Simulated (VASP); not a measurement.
# CdTe: training a force field on the fly

CdTe, F-43m (no. 216), 64 atoms in the cell. PBE, machine-learned force field trained on the fly; PAW potentials Te, Cd (PBE set).

## Input

INCAR.step1:
```
SYSTEM = CdTe
ALGO = Fast
ANDERSEN_PROB = 0.1
EDIFF = 1E-5
ENCUT = 310
IBRION = 0
ISIF = 2
ISMEAR = 0
ISYM = 0
LCHARG = .False.
LREAL = Auto
LWAVE = .False.
MDALGO = 1
ML_CTIFOR = 1E-6
ML_ICRITERIA = 0
ML_LMLFF = .True.
ML_MODE = train
ML_NMDINT = 1
NELM = 100
NELMIN = 4
NSW = 80
POTIM = 2.0
PREC = Normal
RANDOM_SEED = 9955 0 0
SIGMA = 0.05
TEBEG = 1050
```

INCAR.step2:
```
SYSTEM = CdTe
ALGO = Fast
EDIFF = 1E-5
ENCUT = 310
IBRION = 0
ISIF = 2
ISMEAR = 0
ISYM = 0
LANGEVIN_GAMMA = 10 10
LCHARG = .False.
LREAL = Auto
LWAVE = .False.
MDALGO = 3
ML_CTIFOR = 0.02
ML_LMLFF = .True.
ML_MODE = train
NELM = 100
NELMIN = 4
NSW = 1500
POTIM = 2.0
PREC = Normal
RANDOM_SEED = 371279 0 0
SIGMA = 0.05
TEBEG = 630
TEEND = 1312
```

INCAR.step3:
```
SYSTEM = CdTe
ALGO = Fast
EDIFF = 1E-5
ENCUT = 310
ISMEAR = 0
ISYM = 0
LCHARG = .False.
LREAL = Auto
LWAVE = .False.
ML_LMLFF = .True.
ML_MODE = refit
NELM = 100
NELMIN = 4
PREC = Normal
SIGMA = 0.05
```

INCAR.step4:
```
SYSTEM = CdTe
ENCUT = 310
IBRION = -1
ISMEAR = 0
ISYM = 0
LCHARG = .False.
LWAVE = .False.
ML_LMLFF = .True.
ML_MODE = run
NSW = 0
NWRITE = 2
PREC = Normal
SIGMA = 0.05
```

INCAR.step5:
```
SYSTEM = CdTe
ALGO = Fast
EDIFF = 1E-5
ENCUT = 310
ISMEAR = 0
ISYM = 0
LCHARG = .False.
LREAL = Auto
LWAVE = .False.
NELM = 100
NELMIN = 4
PREC = Normal
SIGMA = 0.05
```

INCAR.step6:
```
SYSTEM = CdTe
EDIFFG = -2E-4
ENCUT = 310
IBRION = 2
ISIF = 2
ISMEAR = 0
ISYM = 0
LCHARG = .False.
LWAVE = .False.
ML_LMLFF = .True.
ML_MODE = run
NSW = 300
NWRITE = 0
PREC = Normal
SIGMA = 0.05
```

INCAR.step9, as INCAR.step6 but for:
```
- EDIFFG = -2E-4
- IBRION = 2
- NSW = 300
+ IBRION = 6
+ NFREE = 2
+ NSW = 1
+ PHON_LMC = .True.
+ PHON_NSTRUCT = -1
+ POTIM = 0.01
```

KPOINTS:
```
k-points
0
Gamma
  1 1 1
```

POSCAR.step1:
```
CdTe
1.0
   12.8200000000      0.0000000000      0.0000000000
    0.0000000000     12.8200000000      0.0000000000
    0.0000000000      0.0000000000     12.8200000000
Te Cd
32 32
Direct
    0.1245266900      0.1310904900      0.1191519900
    0.1221848900      0.1236279600      0.6253177300
    0.1165109100      0.6192677300      0.1265244400
    0.1307985000      0.6264348500      0.6186242000
    0.6228326200      0.1288659400      0.1227303800
    0.6279010000      0.1268035700      0.6199552600
    0.6300228000      0.6249887600      0.1298386100
    0.6248810400      0.6265840800      0.6235908800
    0.1224989600      0.3705407700      0.3730040000
    0.1292128400      0.3752664300      0.8804443300
    0.1273956300      0.8735787300      0.3721033000
    0.1187778500      0.8785365100      0.8754950300
    0.6204120300      0.3750540500      0.3802979000
    0.6244284900      0.3741112900      0.8777216200
    0.6255296900      0.8699943400      0.3749022700
    0.6262571000      0.8755377700      0.8725566600
    0.3722913000      0.1188110500      0.3740061700
    0.3720655600      0.1236045200      0.8742872400
    0.3746470900      0.6259058900      0.3752289100
    0.3802319500      0.6268545800      0.8776338300
    0.8719044600      0.1249380300      0.3741952000
    0.8771727400      0.1229952100      0.8781782400
    0.8784910900      0.6263710800      0.3701921500
    0.8753991000      0.6252903200      0.8763459100
    0.3741581600      0.3819566200      0.1311584400
    0.3730747500      0.3723595200      0.6257365300
    0.3737145200      0.8739643600      0.1263114900
    0.3741905200      0.8664676200      0.6244944400
    0.8732561300      0.3744219900      0.1234451600
    0.8764786400      0.3773473500      0.6289585500
    0.8813246800      0.8763233900      0.1309028700
    0.8744066700      0.8834369700      0.6248607300
   -0.0073395200      0.0019143800      0.0024078600
   -0.0014502300      0.0032104500      0.5020778200
   -0.0046406400      0.4950464100      0.0018285800
   -0.0002039900      0.4953578000      0.4987163600
    0.4913225300     -0.0001730300     -0.0020817700
    0.5050099900     -0.0031483700      0.4962772600
    0.5010694900      0.4919869900      0.0026554000
    0.5028215400      0.5036789700      0.4997034200
   -0.0049030500      0.2471545200      0.2609798500
   -0.0030137800      0.2537038700      0.7459056700
   -0.0029582700      0.7489754200      0.2525700700
    0.0006113800      0.7496419500      0.7470610300
    0.4988528500      0.2489013500      0.2451560600
    0.5006848300      0.2511169000      0.7421746400
    0.5047869300      0.7532828400      0.2505288000
    0.4993267400      0.7570021600      0.7526617200
    0.2559533000      0.0051855000      0.2466396700
    0.2462596300     -0.0039929900      0.7432251300
    0.2446426700      0.5019272600      0.2485490900
    0.2538114900      0.4941471400      0.7454239600
    0.7452615500     -0.0059837200      0.2520708200
    0.7514505900     -0.0002136400      0.7526352500
    0.7516493300      0.5066075800      0.2470506600
    0.7588274600      0.5028624800      0.7526867600
    0.2547565700      0.2498876200     -0.0050862900
    0.2460526300      0.2535193500      0.5052059500
    0.2508557400      0.7458622100     -0.0048693400
    0.2544528800      0.7485480200      0.4996182600
    0.7534711700      0.2559625300      0.0110100100
    0.7481253000      0.2428683300      0.5026029800
    0.7499651600      0.7481502700     -0.0040230200
    0.7514507000      0.7454907700      0.4906613800
```

Commands (each step's output is kept before the next begins):
```
cat potpaw_PBE.64/Te/POTCAR potpaw_PBE.64/Cd/POTCAR > POTCAR
cp INCAR.step1 INCAR
cp POSCAR.step1 POSCAR
mpirun -np 8 vasp_gam > vasp.out
cp ML_ABN ../ML_AB
cp CONTCAR POSCAR
cp ../ML_AB ML_AB
cp INCAR.step2 INCAR
mpirun -np 8 vasp_gam > vasp.out
cp ML_ABN ../ML_AB
cp CONTCAR POSCAR
cp ../ML_AB ML_AB
cp INCAR.step3 INCAR
mpirun -np 8 vasp_gam > vasp.out
cp ML_FFN ../ML_FF
cp ../ML_FF ML_FF
rm ML_AB
cp INCAR.step4 INCAR
mpirun -np 8 vasp_gam > vasp.out
cp INCAR.step5 INCAR
mpirun -np 8 vasp_gam > vasp.out
cp INCAR.step6 INCAR
mpirun -np 8 vasp_gam > vasp.out
cp CONTCAR ../POSCAR.min
cp CONTCAR POSCAR
cp INCAR.step5 INCAR
mpirun -np 8 vasp_gam > vasp.out
cp INCAR.step4 INCAR
mpirun -np 8 vasp_gam > vasp.out
cp INCAR.step9 INCAR
mpirun -np 8 vasp_gam > vasp.out
cp DYNMATFULL ../DYNMATFULL
```

## Result

- Force error of the fit (eV/Å): 0.033
- Energy error of the fit (eV/atom): 0.0008

The training runs are MD at 630 to 1312 K, 3.2 ps in all.

Between the last frame of the training run and the structure relaxed on the force field, the force field gives 9.457 eV and DFT 9.599 eV.

So the force field is off by 0.14 eV there.

ML_LOGFILE.step1:
```
# STATUS This line describes the overall status of each step.
# STATUS
# STATUS nstep ..... MD time step or input structure counter
# STATUS state ..... One-word description of step action
# STATUS             - "accurate"  (1) : Errors are low, force field is used
# STATUS             - "threshold" (2) : Errors exceeded threshold, structure is sampled from ab initio
# STATUS             - "learning"  (3) : Stored configurations are used for training force field
# STATUS             - "critical"  (4) : Errors are high, ab initio sampling and learning is enforced
# STATUS             - "predict"   (5) : Force field is used in prediction mode only, no error checking
# STATUS             - "predfast"  (6) : Prediction mode only, no error checking, no error estimates
# STATUS             - "interval"  (7) : Errors exceeded threshold, but too close to last sampling (ML_NMDINT)
# STATUS is ........ Integer representation of above one-word description (integer in parenthesis)
# STATUS doabin .... Perform ab initio calculation (T/F)
# STATUS iff ....... Force field available (T/F, False after startup hints to possible convergence problems)
[... 34 lines left out ...]
BEEF                   77   1.02950869E-06   7.53828715E-03   2.65795713E-03   1.00000000E-06   2.04934046E-02   1.83035058E-02
BEEF                   78   1.01786230E-06   7.70920895E-03   2.65541374E-03   1.00000000E-06   2.10884169E-02   1.83133580E-02
BEEF                   79   1.03531504E-06   7.99783505E-03   2.72262822E-03   1.00000000E-06   2.15256504E-02   1.86738853E-02
BEEF                   80   1.02200622E-06   7.94284698E-03   2.69772273E-03   1.00000000E-06   2.21904537E-02   1.86103642E-02
ERR                    77   1.06569556E-04   1.70004754E-02   9.47225538E-02
ERR                    78   1.12217780E-04   1.68447635E-02   9.51259389E-02
ERR                    79   1.07676930E-04   1.71871169E-02   9.87658181E-02
ERR                    80   1.17018427E-04   1.69779785E-02   9.77776096E-02
```

ML_LOGFILE.step2:
```
# STATUS This line describes the overall status of each step.
# STATUS
# STATUS nstep ..... MD time step or input structure counter
# STATUS state ..... One-word description of step action
# STATUS             - "accurate"  (1) : Errors are low, force field is used
# STATUS             - "threshold" (2) : Errors exceeded threshold, structure is sampled from ab initio
# STATUS             - "learning"  (3) : Stored configurations are used for training force field
# STATUS             - "critical"  (4) : Errors are high, ab initio sampling and learning is enforced
# STATUS             - "predict"   (5) : Force field is used in prediction mode only, no error checking
# STATUS             - "predfast"  (6) : Prediction mode only, no error checking, no error estimates
# STATUS             - "interval"  (7) : Errors exceeded threshold, but too close to last sampling (ML_NMDINT)
# STATUS is ........ Integer representation of above one-word description (integer in parenthesis)
# STATUS doabin .... Perform ab initio calculation (T/F)
# STATUS iff ....... Force field available (T/F, False after startup hints to possible convergence problems)
[... 34 lines left out ...]
BEEF                 1497   4.19077630E-06   4.57709893E-02   9.49169878E-03   2.94336659E-02   1.51958437E-01   1.14996145E-01
BEEF                 1498   4.18515616E-06   4.55647593E-02   9.47588752E-03   2.94336659E-02   1.51610556E-01   1.14952058E-01
BEEF                 1499   4.19096399E-06   4.56215060E-02   9.48460339E-03   2.94336659E-02   1.51581111E-01   1.15146961E-01
BEEF                 1500   4.08817932E-06   3.55360384E-02   8.53622133E-03   3.03852708E-02   1.32004079E-01   1.01073416E-01
ERR                  1434   7.56650390E-04   3.28232755E-02   3.10466104E-01
ERR                  1455   7.91932073E-04   3.32030137E-02   3.10879292E-01
ERR                  1472   7.87322373E-04   3.34636776E-02   3.16980580E-01
ERR                  1500   7.68382520E-04   3.37643924E-02   3.22963364E-01
```

ML_LOGFILE.step3:
```
# STATUS This line describes the overall status of each step.
# STATUS
# STATUS nstep ..... MD time step or input structure counter
# STATUS state ..... One-word description of step action
# STATUS             - "accurate"  (1) : Errors are low, force field is used
# STATUS             - "threshold" (2) : Errors exceeded threshold, structure is sampled from ab initio
# STATUS             - "learning"  (3) : Stored configurations are used for training force field
# STATUS             - "critical"  (4) : Errors are high, ab initio sampling and learning is enforced
# STATUS             - "predict"   (5) : Force field is used in prediction mode only, no error checking
# STATUS             - "predfast"  (6) : Prediction mode only, no error checking, no error estimates
# STATUS             - "interval"  (7) : Errors exceeded threshold, but too close to last sampling (ML_NMDINT)
# STATUS is ........ Integer representation of above one-word description (integer in parenthesis)
# STATUS doabin .... Perform ab initio calculation (T/F)
# STATUS iff ....... Force field available (T/F, False after startup hints to possible convergence problems)
[... 19 lines left out ...]
# BEEF bee_max_stress ... Bayesian error estimate of stresses (max) (kB)
# BEEF bee_ave_stress ... Bayesian error estimate of stresses (average) (kB)
# BEEF              nstep       bee_energy    bee_max_force    bee_ave_force        threshold   bee_max_stress   bee_ave_stress
# BEEF                  2                3                4                5                6                7                8
# SPRSC This line shows the results of sparsification regarding the number
# SPRSC of reference structures and local reference configurations.
# SPRSC
STATUS                  0  learning  3      T      F         0         0
STATUS                  1  accurate  1      F      T         1         1
SPRSC                   0       219       219 Te       765       765 Cd       857       857
ERR                     0   7.62171056E-04   3.26950860E-02   3.19108928E-01
```

VASP 6.6.1 took 2311 s on 8 cores (Intel Xeon 6975P-C (Granite Rapids)), a shared host.
